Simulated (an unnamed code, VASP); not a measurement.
# NiS2: VASP beside the unnamed code, part 2 of 2

One calculation is typed for both programs; each brings its own data sets. How far apart do they land? Of the first pair: The structure shown is the start of the unnamed-code relaxation below; VASP solves that cell, so the two are compared at the walk's first step.

VASP 6.6.1 and the unnamed code.

So far: Set-up; the unnamed code: relaxation, PBEsol with D3(BJ).

## (3) VASP: single point, PBEsol with D3(BJ), start cell, pair 1

Level of this step: PBEsol with D3(BJ), zero-moment start; plane waves and PAW (S, Ni) (VASP).

The same cell, functional, mesh and smearing now go to VASP, with its own data sets.

Lines of VASP's logs that name or quote its potential files are left out.

File INCAR:

```
SYSTEM = NiS2
PREC = Accurate
ENCUT = 520
EDIFF = 1E-06
NELM = 200
ISMEAR = -1
SIGMA = 0.02
LREAL = .FALSE.
ALGO = Normal
GGA = PS
IVDW = 12
NBANDS = 18
ISPIN = 2
MAGMOM = -0 -0 0
LASPH = .TRUE.
LMAXMIX = 4
LORBIT = 11
LWAVE = .FALSE.
LCHARG = .FALSE.
ISIF = 2
GGA_COMPAT = .FALSE.
```

File POSCAR:

```
NiS2
1.0
    3.3134710000      0.0000000000      0.0000000000
   -1.6567360000      2.8695500000      0.0000000000
    0.0000000000      0.0000000000     17.3601520000
S Ni
2 1
Direct
    0.0000000000      0.0000000000      0.5679761329
    0.3333333759      0.6666665505      0.4320238671
    0.6666669259      0.3333334495      0.5000000000
```

File KPOINTS:

```
Automatic mesh
0
Gamma
6 6 1
0 0 0
```

Potentials, in the order of the species: S and Ni (PBE family, release 64).

The run is started by

```bash
$ mpirun -np 1 vasp_std
```

Numbers of over 12 decimals in the logs are rounded to 6 here.

What it wrote:

```text
[banner, memory and clock lines left out]
running    1 mpi-ranks, on    1 nodes
 distrk:  each k-point on    1 cores,    1 groups
 distr:  one band on    1 cores,    1 groups

 POSCAR found type information on POSCAR S Ni
 POSCAR found :  2 types and       3 ions
|                                                                             |
|               ----> ADVICE to this user running VASP <----                  |
|                                                                             |
|     You enforced a specific xc type in the INCAR file but a different       |
|     [... a line on the potential file left out ...]
|     I HOPE YOU KNOW WHAT YOU ARE DOING!                                     |
|                                                                             |

 LDA part: xc-table for (Slater+PW92), standard interpolation
 POSCAR, INCAR and KPOINTS ok, starting setup
 FFT: planning ... GRIDC
 FFT: planning ... GRID_SOFT
 FFT: planning ... GRID
 WAVECAR not read
 entering main loop
       N       E                     dE             d eps       ncg     rms          rms(c)
DAV:   1     0.152484920455E+03    0.15248E+03   -0.85573E+03   504   0.990E+02
DAV:   2     0.139256743803E+01   -0.15109E+03   -0.14431E+03   604   0.222E+02
DAV:   3    -0.183316293151E+02   -0.19724E+02   -0.19315E+02   630   0.846E+01
DAV:   4    -0.189572448287E+02   -0.62562E+00   -0.62424E+00   702   0.177E+01
DAV:   5    -0.189716667408E+02   -0.14422E-01   -0.14418E-01   772   0.233E+00    0.205E+01
DAV:   6    -0.274171265628E+02   -0.84455E+01   -0.65277E+01   550   0.170E+02    0.375E+01
DAV:   7    -0.182705290326E+02    0.91466E+01   -0.11428E+01   650   0.710E+01    0.159E+01
DAV:   8    -0.158348251924E+02    0.24357E+01   -0.11570E+01   676   0.774E+01    0.613E+00
DAV:   9    -0.156968280460E+02    0.13800E+00   -0.25853E+00   664   0.250E+01    0.194E+00
DAV:  10    -0.157055320649E+02   -0.87040E-02   -0.16693E-01   560   0.289E+00    0.132E+00
DAV:  11    -0.156951049006E+02    0.10427E-01   -0.20456E-02   688   0.259E+00    0.522E-01
DAV:  12    -0.156945127765E+02    0.59212E-03   -0.40903E-03   668   0.418E-01    0.265E-01
DAV:  13    -0.156944963679E+02    0.16409E-04   -0.16679E-04   702   0.957E-02    0.231E-01
DAV:  14    -0.156943671073E+02    0.12926E-03   -0.14065E-04   728   0.104E-01    0.127E-01
[...]
DAV:  19    -0.156943425404E+02   -0.25209E-04   -0.76373E-06   582   0.463E-02    0.527E-03
DAV:  20    -0.156943626768E+02   -0.20136E-04   -0.48219E-06   584   0.108E-02    0.854E-03
DAV:  21    -0.156943701299E+02   -0.74531E-05   -0.61978E-07   512   0.787E-03    0.587E-03
DAV:  22    -0.156943811210E+02   -0.10991E-04   -0.58067E-07   472   0.419E-03    0.313E-03
DAV:  23    -0.156943904163E+02   -0.92952E-05   -0.35874E-07   520   0.873E-03    0.141E-03
DAV:  24    -0.156943934243E+02   -0.30080E-05   -0.11043E-07   464   0.181E-03    0.440E-04
DAV:  25    -0.156943957401E+02   -0.23158E-05   -0.75976E-08   472   0.157E-03    0.552E-04
DAV:  26    -0.156943967065E+02   -0.96638E-06   -0.25879E-08   448   0.952E-04
   1 F= -.16204580E+02 E0= -.16204580E+02  d E =-.573699E-08  mag=     0.0000
```

Parts of OUTCAR (step 3):

```text
ion  position               nearest neighbor table
   1  0.000  0.000  0.568-   3 2.25   3 2.25   3 2.25
   2  0.333  0.667  0.432-   3 2.25   3 2.25   3 2.25
   3  0.667  0.333  0.500-   2 2.25   1 2.25   1 2.25   2 2.25   1 2.25   2 2.25

  LATTYP: Found a hexagonal cell.
 ALAT       =     3.3134710000
 C/A-ratio  =     5.2392648072

 Subroutine GETGRP returns: Found 12 space group operations
 (whereof  6 operations were pure point group operations)

The static configuration has the point symmetry C_3v.
 The point group associated with its full space group is D_3d.

 Found      7 irreducible k-points:

   k-points           NKPTS =      7   k-points in BZ     NKDIM =      7   number of bands    NBANDS=     18

   dimension x,y,z NGX =    28 NGY =   28 NGZ =  140
   dimension x,y,z NGXF=    56 NGYF=   56 NGZF=  280

   ENCUT  =  520.0 eV  38.22 Ry    6.18 a.u.   6.16  6.16 32.28*2*pi/ulx,y,z

   NELECT =      22.0000    total number of electrons

 k-points in reciprocal lattice and weights: Automatic mesh
   0.00000000  0.00000000  0.00000000       0.028
   0.16666667  0.00000000  0.00000000       0.167
   0.33333333 -0.00000000  0.00000000       0.167
   0.50000000  0.00000000  0.00000000       0.083
   0.16666667  0.16666667  0.00000000       0.167
   0.33333333  0.16666667  0.00000000       0.333
   0.33333333  0.33333333  0.00000000       0.056

 average (electrostatic) potential at core
       1 -93.9960       2 -93.9960       3 -94.2285

 E-fermi :  -1.9233

 spin component 1
 k-point     1 :       0.0000    0.0000    0.0000
  band No.  band energies     occupation
    ...
      7      -4.8581      1.00000
      8      -3.7302      1.00000
      9      -3.1357      1.00000
     10      -2.2531      1.00000
     11      -2.2531      1.00000
     12      -0.4290      0.00000
     13      -0.4290      0.00000
     14       2.9012      0.00000
     15       3.1541      0.00000
     16       3.9430      0.00000
    ...

 k-point     2 :       0.1667    0.0000    0.0000
  band No.  band energies     occupation
    ...
      7      -5.0169      1.00000
      8      -4.1110      1.00000
      9      -3.0943      1.00000
     10      -2.7078      1.00000
     11      -2.6190      1.00000
     12      -1.5511      0.00000
     13      -0.5922      0.00000
     14       3.4131      0.00000
     15       3.6174      0.00000
     16       4.4775      0.00000
    ...

 k-point     3 :       0.3333   -0.0000    0.0000
  band No.  band energies     occupation
    ...
      7      -5.0937      1.00000
      8      -4.4636      1.00000
      9      -4.0590      1.00000
     10      -3.5803      1.00000
     11      -3.3683      1.00000
     12      -1.3904      0.00000
     13      -0.6598      0.00000
     14       3.3421      0.00000
     15       4.4824      0.00000
     16       4.9189      0.00000
    ...

 k-point     4 :       0.5000    0.0000    0.0000
  band No.  band energies     occupation
    ...
      7      -4.6245      1.00000
      8      -4.5164      1.00000
      9      -4.4817      1.00000
     10      -4.2373      1.00000
     11      -4.1769      1.00000
     12      -1.0138      0.00000
     13      -0.6538      0.00000
     14       2.9703      0.00000
     15       4.5882      0.00000
     16       5.4074      0.00000
    ...

 k-point     5 :       0.1667    0.1667    0.0000
  band No.  band energies     occupation
    ...
      7      -5.6132      1.00000
      8      -4.3864      1.00000
      9      -3.6501      1.00000
     10      -3.5893      1.00000
     11      -2.7315      1.00000
     12      -1.5045      0.00000
     13      -1.2198      0.00000
     14       4.2361      0.00000
     15       4.3106      0.00000
     16       5.1455      0.00000
    ...

 k-point     6 :       0.3333    0.1667    0.0000
  band No.  band energies     occupation
    ...
      7      -5.6782      1.00000
      8      -4.6321      1.00000
      9      -4.4093      1.00000
     10      -4.0793      1.00000
     11      -3.4818      1.00000
     12      -1.5453      0.00000
     13      -1.0225      0.00000
     14       4.1514      0.00000
     15       5.3460      0.00000
     16       5.9247      0.00000
    ...

 Edisp (eV)   -0.51018

  Total      -1.29963    -1.29962    -1.00401     0.00000     0.00000     0.00000
  in kB     -12.61474   -12.61474    -9.74534     0.00000     0.00000     0.00000
  external pressure =      -11.66 kB  Pullay stress =        0.00 kB

  energy-cutoff  :      520.00
  volume of cell :      165.06
      direct lattice vectors                 reciprocal lattice vectors
     3.313471000  0.000000000  0.000000000     0.301798326  0.174243401  0.000000000
    -1.656736000  2.869550000  0.000000000     0.000000000  0.348486697  0.000000000
     0.000000000  0.000000000 17.360152000     0.000000000  0.000000000  0.057603182

 POSITION                                       TOTAL-FORCE (eV/Angst)
 -----------------------------------------------------------------------------------
      0.00000      0.00000      9.86015         0.000000     -0.000000     -0.415080
      0.00000      1.91303      7.50000        -0.000000      0.000000      0.415080
      1.65674      0.95652      8.68008         0.000000     -0.000000     -0.000000
 -----------------------------------------------------------------------------------
    total drift:                               -0.000175      0.000141     -0.000277

  FREE ENERGIE OF THE ION-ELECTRON SYSTEM (eV)
  ---------------------------------------------------
  free  energy   TOTEN  =       -16.2045797270 eV

  energy  without entropy=      -16.2045797212  energy(sigma->0) =      -16.20457972

 total charge
# of ion       s       p       d       tot
------------------------------------------
    1        1.363   2.250   0.000   3.613
    2        1.363   2.250   0.000   3.613
    3        0.497   0.704   8.301   9.502
--------------------------------------------------
tot          3.223   5.204   8.301  16.728

 magnetization (x)
# of ion       s       p       d       tot
------------------------------------------
    1       -0.000  -0.000   0.000  -0.000
    2       -0.000  -0.000   0.000  -0.000
    3        0.000   0.000   0.000   0.000
--------------------------------------------------
tot         -0.000  -0.000   0.000  -0.000

[... 3 further parts left out ...]
```

This run allows spin, but its moments start at zero, where symmetry between the spins tends to hold them, although Ni can carry a moment.

## (4) Comparison

Known differences besides the potentials themselves: the data sets hold 30 valence electrons in the unnamed code (on its default PAW (the set named soft_2) files) and 22 in VASP; the cutoff is 420 eV in the unnamed code and 520 eV in VASP; the unnamed code makes its cores anew for this functional, VASP keeps those of its PBE data sets. Total energies have different zeros and are not compared.

Forces (eV/Å; atoms numbered as in POSCAR):

```
atom       unnamed x, y, z          VASP x, y, z
  S1  0.000, 0.000, -0.407  0.000, 0.000, -0.415
  S2   0.000, 0.000, 0.407   0.000, 0.000, 0.415
 Ni3   0.000, 0.000, 0.000   0.000, 0.000, 0.000
```

The forces differ by 4.0 meV/Å r.m.s., which is 2.1 % of the r.m.s. force of 0.196 eV/Å (both taken over all components). Moments aren't recorded for both runs of this pair, so they may hold unlike magnetic states. Where the cell holds vacuum, a pressure given here is an average over it and none of the material.

## (5) the unnamed code: relaxation, PBEsol with D3(BJ)

This run makes the geometry at which the two programs are then compared.

The structure compared here is the end of the unnamed-code relaxation.

This is the run of step 2 again, met here at its other cell.

## (6) VASP: single point, PBEsol with D3(BJ), cell relaxed in part, pair 2

The same cell, functional, mesh and smearing now go to VASP, with its own data sets.

INCAR: that of step 3 with these lines changed.

```diff
@@ -2,3 +2,3 @@
 PREC = Accurate
-ENCUT = 520
+ENCUT = 600
 EDIFF = 1E-06
```

File POSCAR:

```
NiS2
1.0
    3.2821828350      0.0000000000      0.0000000000
   -1.6410914175      2.8424537150      0.0000000000
    0.0000000000      0.0000000000     17.3601520702
S Ni
2 1
Direct
    0.0000000000      0.0000000000      0.5668782787
    0.3333333333      0.6666666667      0.4331217213
    0.6666666667      0.3333333333      0.5000000000
```

KPOINTS is that of step 3.

The run is started by

```bash
$ mpirun -np 1 vasp_std
```

What it wrote:

```text
[banner, memory and clock lines left out]
running    1 mpi-ranks, on    1 nodes
[...]
[... a notice as in an earlier step ...]

 LDA part: xc-table for (Slater+PW92), standard interpolation
 POSCAR, INCAR and KPOINTS ok, starting setup
[...]
entering main loop
       N       E                     dE             d eps       ncg     rms          rms(c)
DAV:   1     0.163258564053E+03    0.16326E+03   -0.90120E+03   504   0.110E+03
DAV:   2     0.205332377544E+01   -0.16121E+03   -0.15340E+03   648   0.231E+02
DAV:   3    -0.182931385366E+02   -0.20346E+02   -0.19997E+02   610   0.881E+01
DAV:   4    -0.189169503226E+02   -0.62381E+00   -0.62277E+00   682   0.181E+01
[...]
DAV:  23    -0.157044013735E+02   -0.90323E-05   -0.40785E-07   472   0.212E-03    0.165E-03
DAV:  24    -0.157044044854E+02   -0.31119E-05   -0.90012E-08   464   0.155E-03    0.523E-04
DAV:  25    -0.157044053653E+02   -0.87992E-06   -0.20185E-08   494   0.520E-04
   1 F= -.16225452E+02 E0= -.16225452E+02  d E =-.321888E-08  mag=    -0.0000
```

Hardware: 1 MPI rank of AMD EPYC 7R43 (Zen 3), shared host.

From OUTCAR (step 6):

```text
 Edisp (eV)   -0.52105

  Total      -0.02209    -0.02209    -0.02336     0.00000     0.00000     0.00000
  in kB      -0.21851    -0.21851    -0.23106     0.00000     0.00000     0.00000
  external pressure =       -0.22 kB  Pullay stress =        0.00 kB

 POSITION                                       TOTAL-FORCE (eV/Angst)
 -----------------------------------------------------------------------------------
      0.00000      0.00000      9.84109        -0.000000     -0.000000     -0.001853
     -0.00000      1.89497      7.51906         0.000000      0.000000      0.001853
      1.64109      0.94748      8.68008        -0.000000     -0.000000      0.000000
 -----------------------------------------------------------------------------------
    total drift:                                0.000001     -0.000000     -0.000003

  FREE ENERGIE OF THE ION-ELECTRON SYSTEM (eV)
  ---------------------------------------------------
  free  energy   TOTEN  =       -16.2254521937 eV

  energy  without entropy=      -16.2254521905  energy(sigma->0) =      -16.22545219

 magnetization (x)
# of ion       s       p       d       tot
------------------------------------------
    1       -0.000   0.000   0.000   0.000
    2       -0.000   0.000   0.000   0.000
    3       -0.000  -0.000  -0.000  -0.000
--------------------------------------------------
tot         -0.000  -0.000  -0.000  -0.000

[... 1 part as in an earlier step ...]

[... 2 further parts left out ...]
[key lines of the parts left out:]
E-fermi :  -1.8009
```

## (7) Comparison

What differs besides the data sets and the points named for the pairs above, as far as they apply: the data sets hold 30 valence electrons in the unnamed code (on its default PAW (the set named soft_2) files) and 22 in VASP; the cutoff is 420 eV in the unnamed code and 600 eV in VASP; the unnamed code's pressure holds a Pulay correction, VASP's none. Total energies have different zeros and are not compared.

The two programs side by side:

```
              quantity  unnamed  VASP  difference
        pressure (GPa)    0.03  -0.02       +0.05
gap on the k mesh (eV)   0.763  0.729      +0.034
```

The largest component of a force difference here is 14 meV/Å. A gap on the mesh is an upper bound, since the band edges may lie between its points. Where the cell holds vacuum, a pressure given here is an average over it and none of the material.

## (8) Summary of results

```yaml
r_m_s_force_difference_single_point_pbesol_with_d3_bj_start_cell_pair_1: 4.0 meV/Å
difference_in_gap_on_the_k_mesh_single_point_pbesol_with_d3_bj_cell_relaxed_in_part_pair_2: 0.034 eV
r_m_s_force_difference_single_point_pbesol_with_d3_bj_cell_relaxed_in_part_pair_2: 6.5 meV/Å
```

**Reading.** The r.m.s. force difference is 6.5 meV/Å (single point, PBEsol with D3(BJ), cell relaxed in part, pair 2), within the 12 meV/Å picked in this series as the mark of a large difference. The data sets hold unlike numbers of valence electrons (30 in the unnamed code and 22 in VASP), so part of the differences may come from the potentials. How closely two codes agree says nothing of how well the functional describes the real material.

[Lines on the potential files, build, host, timing and source positions are cut from VASP's logs without a mark.]

[Logs are printed without paths, hosts, clocks, repeated set-up lines and the standing remarks that a program may print on its own settings, such as how far it seeks lower states.]

[Hosts, paths, dates, database ids (printed as entryN), source tags and the programs' standing remarks are cut or masked in the printed files.]

[VASP runs that did not converge can be left out without a line of their own.]
